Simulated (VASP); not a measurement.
# LaNi2 (Fd-3m) in VASP: electric field gradients with PBE

Aim: the electric field gradients of LaNi2 with PBE.

All numbers are computed with VASP 6.6.1; they aren't measurements. Logs are shortened: lines on timing, memory, paths and dates and some standing lists are left out, and cuts for length are marked.

### Step 1. The crystal as given

It takes space group Fd-3m (No. 227, cubic). Conventional cell: a = 7.312 Å, b = 7.312 Å, c = 7.312 Å, α = 90.00°, β = 90.00°, γ = 90.00°. La (site symmetry -43m) has 12 Ni at 3.03 Å and 4 La at 3.17 Å as nearest neighbours. Ni (site symmetry -3m) has 6 Ni at 2.59 Å as nearest neighbours.

### Step 2. Electric field gradients, PBE, collinear spin, typed start

File INCAR:

```
  PREC = Accurate
  ENCUT = 520
  EDIFF = 1E-8
  ISMEAR = -1
  SIGMA = 0.03
  LREAL = F
  LASPH = T
  NELM = 150
  ALGO = Normal
  ISIF = 2
  LWAVE = F
  LCHARG = F
  ISPIN = 2
  MAGMOM = 0 0 1.5 1.5 1.5 1.5
  LORBIT = 11
  LMAXMIX = 6
  GGA = PE
  LEFG = T
  NBANDS = 44
```

File KPOINTS:

```
regular mesh
0
Gamma
  7 7 7
```

File POSCAR:

```
LaNi2
1.0
    0.0000000000      3.6560000000      3.6560000000
    3.6560000000      0.0000000000      3.6560000000
    3.6560000000      3.6560000000      0.0000000000
La Ni
2 4
Direct
    0.5000000000      0.5000000000      0.5000000000
    0.7500000000      0.7500000000      0.7500000000
    0.1250000000      0.1250000000      0.1250000000
    0.6250000000      0.1250000000      0.1250000000
    0.1250000000      0.1250000000      0.6250000000
    0.1250000000      0.6250000000      0.1250000000
```

Potentials or basis: VASP PAW PBE potentials, release 64 (La, Ni).

On the command line:

```console
cat potpaw_PBE.64/La/POTCAR potpaw_PBE.64/Ni/POTCAR > POTCAR
mpirun -np 1 vasp_std > vasp.out
```

OUTCAR:

```text
PREC = Accurate
   ENCUT = 520
   EDIFF = 1E-8
   ISMEAR = -1
   LREAL = F
   LASPH = T
   NELM = 150
   ISIF = 2
   ISPIN = 2
   LORBIT = 11
   GGA = PE

 ion  position               nearest neighbor table
   1  0.500  0.500  0.500-   4 3.03   6 3.03   6 3.03   3 3.03   4 3.03   5 3.03   3 3.03   4 3.03
                             6 3.03   3 3.03   5 3.03   5 3.03   2 3.17   2 3.17   2 3.17   2 3.17
   2  0.750  0.750  0.750-   4 3.03   6 3.03   5 3.03   3 3.03   4 3.03   6 3.03   3 3.03   4 3.03
                             5 3.03   3 3.03   5 3.03   6 3.03   1 3.17   1 3.17   1 3.17   1 3.17
   3  0.125  0.125  0.125-   4 2.59   5 2.59   6 2.59   5 2.59   6 2.59   4 2.59   1 3.03   2 3.03
                             1 3.03   2 3.03   1 3.03   2 3.03
   4  0.625  0.125  0.125-   3 2.59   5 2.59   6 2.59   3 2.59   5 2.59   6 2.59   1 3.03   2 3.03
                             2 3.03   1 3.03   2 3.03   1 3.03
   5  0.125  0.125  0.625-   3 2.59   3 2.59   4 2.59   6 2.59   6 2.59   4 2.59   1 3.03   2 3.03
                             1 3.03   2 3.03   1 3.03   2 3.03
   6  0.125  0.625  0.125-   3 2.59   5 2.59   3 2.59   4 2.59   5 2.59   4 2.59   1 3.03   2 3.03
                             1 3.03   2 3.03   1 3.03   2 3.03

  LATTYP: Found a face centered cubic cell.
 ALAT       =     7.3120000000

  Lattice vectors:

 A1 = (   0.0000000000,   3.6560000000,   3.6560000000)
 A2 = (   3.6560000000,   0.0000000000,   3.6560000000)
 A3 = (   3.6560000000,   3.6560000000,   0.0000000000)

Analysis of symmetry for initial positions (statically):
=====================================================================
 Subroutine PRICEL returns:
 Original cell was already a primitive cell.

 Routine SETGRP: Setting up the symmetry group for a
 face centered cubic supercell.

 Subroutine GETGRP returns: Found 48 space group operations
 (whereof 24 operations were pure point group operations)
 out of a pool of 48 trial point group operations.

The static configuration has the point symmetry T_d .
 The point group associated with its full space group is O_h .

Analysis of symmetry for dynamics (positions and initial velocities):
=====================================================================
 Subroutine PRICEL returns:
 Original cell was already a primitive cell.

 Routine SETGRP: Setting up the symmetry group for a
 face centered cubic supercell.

 Subroutine GETGRP returns: Found 48 space group operations
 (whereof 24 operations were pure point group operations)
 out of a pool of 48 trial point group operations.

The dynamic configuration has the point symmetry T_d .
 The point group associated with its full space group is O_h .

Analysis of structural, dynamic, and magnetic symmetry:
=====================================================================
 Subroutine PRICEL returns:
 Original cell was already a primitive cell.

 Routine SETGRP: Setting up the symmetry group for a
 face centered cubic supercell.

 Subroutine GETGRP returns: Found 48 space group operations
 (whereof 24 operations were pure point group operations)
 out of a pool of 48 trial point group operations.

The overall configuration has the point symmetry T_d .
 The point group associated with its full space group is O_h .

 Subroutine INISYM returns: Found 48 space group operations
 (whereof 24 operations are pure point group operations),
 and found     1 'primitive' translations

----------------------------------------------------------------------------------------

                                     Primitive cell

  volume of cell :      97.7346

  direct lattice vectors                    reciprocal lattice vectors
     0.000000000  3.656000000  3.656000000    -0.136761488  0.136761488  0.136761488
     3.656000000  0.000000000  3.656000000     0.136761488 -0.136761488  0.136761488
     3.656000000  3.656000000  0.000000000     0.136761488  0.136761488 -0.136761488

  length of vectors
[... 117 lines left out ...]
  energy-cutoff  :      520.00
  volume of cell :       97.73
 maximum number of plane-waves:      2685
   NGX = 19   NGY = 19   NGZ = 19

 number of electron      62.0000001 magnetization      -0.0001126

 number of electron      62.0000001 magnetization       0.0000173

 Free energy of the ion-electron system (eV)
  ---------------------------------------------------
  ext. energy  EPLUGINS =         0.00000000
  ---------------------------------------------------
  free energy    TOTEN  =       -33.53821473 eV

  energy without entropy =      -33.52497332  energy(sigma->0) =      -33.53159403

 E-fermi :  10.4645     XC(G=0): -11.9884

 val. band max:       10.4544878806   @ k =  -0.4286   0.4286   0.1429
 cond. band min:      10.4659892008   @ k =   0.2857   0.0000   0.0000
 fundamental gap:      0.0115013202
 Fermi energy:        10.4645139149

 spin component 1

 k-point     1 :       0.0000    0.0000    0.0000
  band No.  band energies     occupation
      1     -22.1610      1.00000
      2     -21.3704      1.00000
      3      -6.4559      1.00000
      4      -6.4559      1.00000
      5      -6.4559      1.00000
      6      -5.1979      1.00000
[... 909 lines left out ...]
     42      13.1537      0.00000
     43      13.2028      0.00000
 Fermi energy:        10.4645139149

 spin component 2

 k-point     1 :       0.0000    0.0000    0.0000
  band No.  band energies     occupation
      1     -22.1610      1.00000
      2     -21.3704      1.00000
      3      -6.4559      1.00000
      4      -6.4559      1.00000
      5      -6.4559      1.00000
      6      -5.1979      1.00000
[... 909 lines left out ...]
     42      13.1537      0.00000
     43      13.2028      0.00000
 [bands above 43 left out]

------------------------ aborting loop because EDIFF is reached ----------------------------------------

  FORCE on cell =-STRESS in cart. coord.  units (eV):
  Direction    XX          YY          ZZ          XY          YZ          ZX
  --------------------------------------------------------------------------------------
  -------------------------------------------------------------------------------------
  Total        1.7215833      1.7215833      1.7215833      0.0000000      0.0000000     -0.0000000
  in kB       28.2221475     28.2221475     28.2221475      0.0000000      0.0000000     -0.0000000
  external PRESSURE =      28.2221475 kB  Pullay stress =       0.0000000 kB

 VOLUME and BASIS-vectors are now :
 -----------------------------------------------------------------------------
  energy-cutoff  :      520.00
  volume of cell :       97.73
      direct lattice vectors                 reciprocal lattice vectors
     0.000000000  3.656000000  3.656000000    -0.136761488  0.136761488  0.136761488
     3.656000000  0.000000000  3.656000000     0.136761488 -0.136761488  0.136761488
     3.656000000  3.656000000  0.000000000     0.136761488  0.136761488 -0.136761488

 POSITION                                       TOTAL-FORCE (eV/Angst)
 -----------------------------------------------------------------------------------
      3.65600      3.65600      3.65600         0.000000     -0.000000     -0.000000
      5.48400      5.48400      5.48400        -0.000000     -0.000000      0.000000
      0.91400      0.91400      0.91400         0.000000      0.000000      0.000000
      0.91400      2.74200      2.74200         0.000000      0.000000      0.000000
      2.74200      2.74200      0.91400         0.000000      0.000000      0.000000
      2.74200      0.91400      2.74200         0.000000      0.000000      0.000000
 -----------------------------------------------------------------------------------
    total drift:                                0.000000     -0.000000      0.000000

  FREE ENERGIE OF THE ION-ELECTRON SYSTEM (eV)
  ---------------------------------------------------
  free  energy   TOTEN  =       -33.5382147350 eV

  energy  without entropy=      -33.5249733231  energy(sigma->0) =      -33.53159403

 Electric field gradients (V/A^2)
---------------------------------------------------------------------
 ion       V_xx      V_yy      V_zz      V_xy      V_xz      V_yz
---------------------------------------------------------------------
   1      -0.000    -0.000    -0.000     0.000     0.000     0.000
   2      -0.000    -0.000    -0.000     0.000     0.000     0.000
   3      -0.000     0.000    -0.000    -7.871    -7.871    -7.871
   4      -0.000     0.000     0.000     7.872     7.872    -7.870
   5       0.000     0.000    -0.000    -7.870     7.872     7.872
   6       0.000    -0.000     0.000     7.872    -7.870     7.872
---------------------------------------------------------------------

 Electric field gradients after diagonalization (V/A^2)
 (convention: |V_zz| > |V_xx| > |V_yy|)
----------------------------------------------------------------------
 ion       V_xx      V_yy      V_zz     asymmetry (V_yy - V_xx)/ V_zz
----------------------------------------------------------------------
   1      -0.000    -0.000     0.001       0.000
   2      -0.000    -0.000     0.001       0.000
   3       7.871     7.871   -15.742       0.000
   4       7.872     7.870   -15.742       0.000
   5       7.872     7.870   -15.742       0.000
   6       7.872     7.870   -15.742       0.000
----------------------------------------------------------------------

           NMR quadrupolar parameters

 Cq : quadrupolar parameter    Cq=e*Q*V_zz/h
 eta: asymmetry parameters     (V_yy - V_xx)/ V_zz
 Q  : nuclear electric quadrupole moment in mb (millibarn)
----------------------------------------------------------------------
 ion       Cq(MHz)       eta       Q (mb)
----------------------------------------------------------------------
   1       0.000       0.000       1.000
   2       0.000       0.000       1.000
   3      -0.038       0.000       1.000
   4      -0.038       0.000       1.000
   5      -0.038       0.000       1.000
   6      -0.038       0.000       1.000
----------------------------------------------------------------------

 total charge

# of ion       s       p       d       f       tot
--------------------------------------------------
    1        2.067   5.562   0.984   0.220   8.833
    2        2.067   5.562   0.984   0.220   8.833
    3        0.510   0.390   8.343   0.000   9.243
    4        0.510   0.390   8.343   0.000   9.243
    5        0.510   0.390   8.343   0.000   9.243
    6        0.510   0.390   8.343   0.000   9.243
--------------------------------------------------
tot          6.175  12.682  35.341   0.440  54.638

 magnetization (x)

# of ion       s       p       d       f       tot
--------------------------------------------------
    1        0.000  -0.000  -0.000   0.000   0.000
    2        0.000  -0.000  -0.000   0.000   0.000
    3       -0.000   0.000   0.000   0.000   0.000
    4       -0.000   0.000   0.000   0.000   0.000
    5       -0.000   0.000   0.000   0.000   0.000
    6       -0.000   0.000   0.000   0.000   0.000
--------------------------------------------------
tot          0.000  -0.000   0.000   0.000   0.000
```

Wall time 26 min (1 thread of Intel Xeon Platinum 8259CL at 2.50GHz (Skylake/Cascade Lake), shared host); peak memory 0.37 GiB.

Results:

```yaml
Free_energy: -33.5382 eV
Pressure: 2.8 GPa
Band_gap_on_the_k_mesh: none (metal or under the smearing width)
Net_moment: 0.00 μB per cell
Valence_electrons_inside_the_program's_atomic_spheres: La 8.83; Ni 9.24
```

Electric field gradients, principal values (V/Å²):
```
atom    Vxx    Vyy      Vzz
1 La  0.000  0.000    0.001
2 La  0.000  0.000    0.001
3 Ni  7.871  7.871  -15.742
4 Ni  7.870  7.872  -15.742
5 Ni  7.870  7.872  -15.742
6 Ni  7.870  7.872  -15.742
```

Caveat: the starting moments collapsed, and a magnetic state may lie lower.
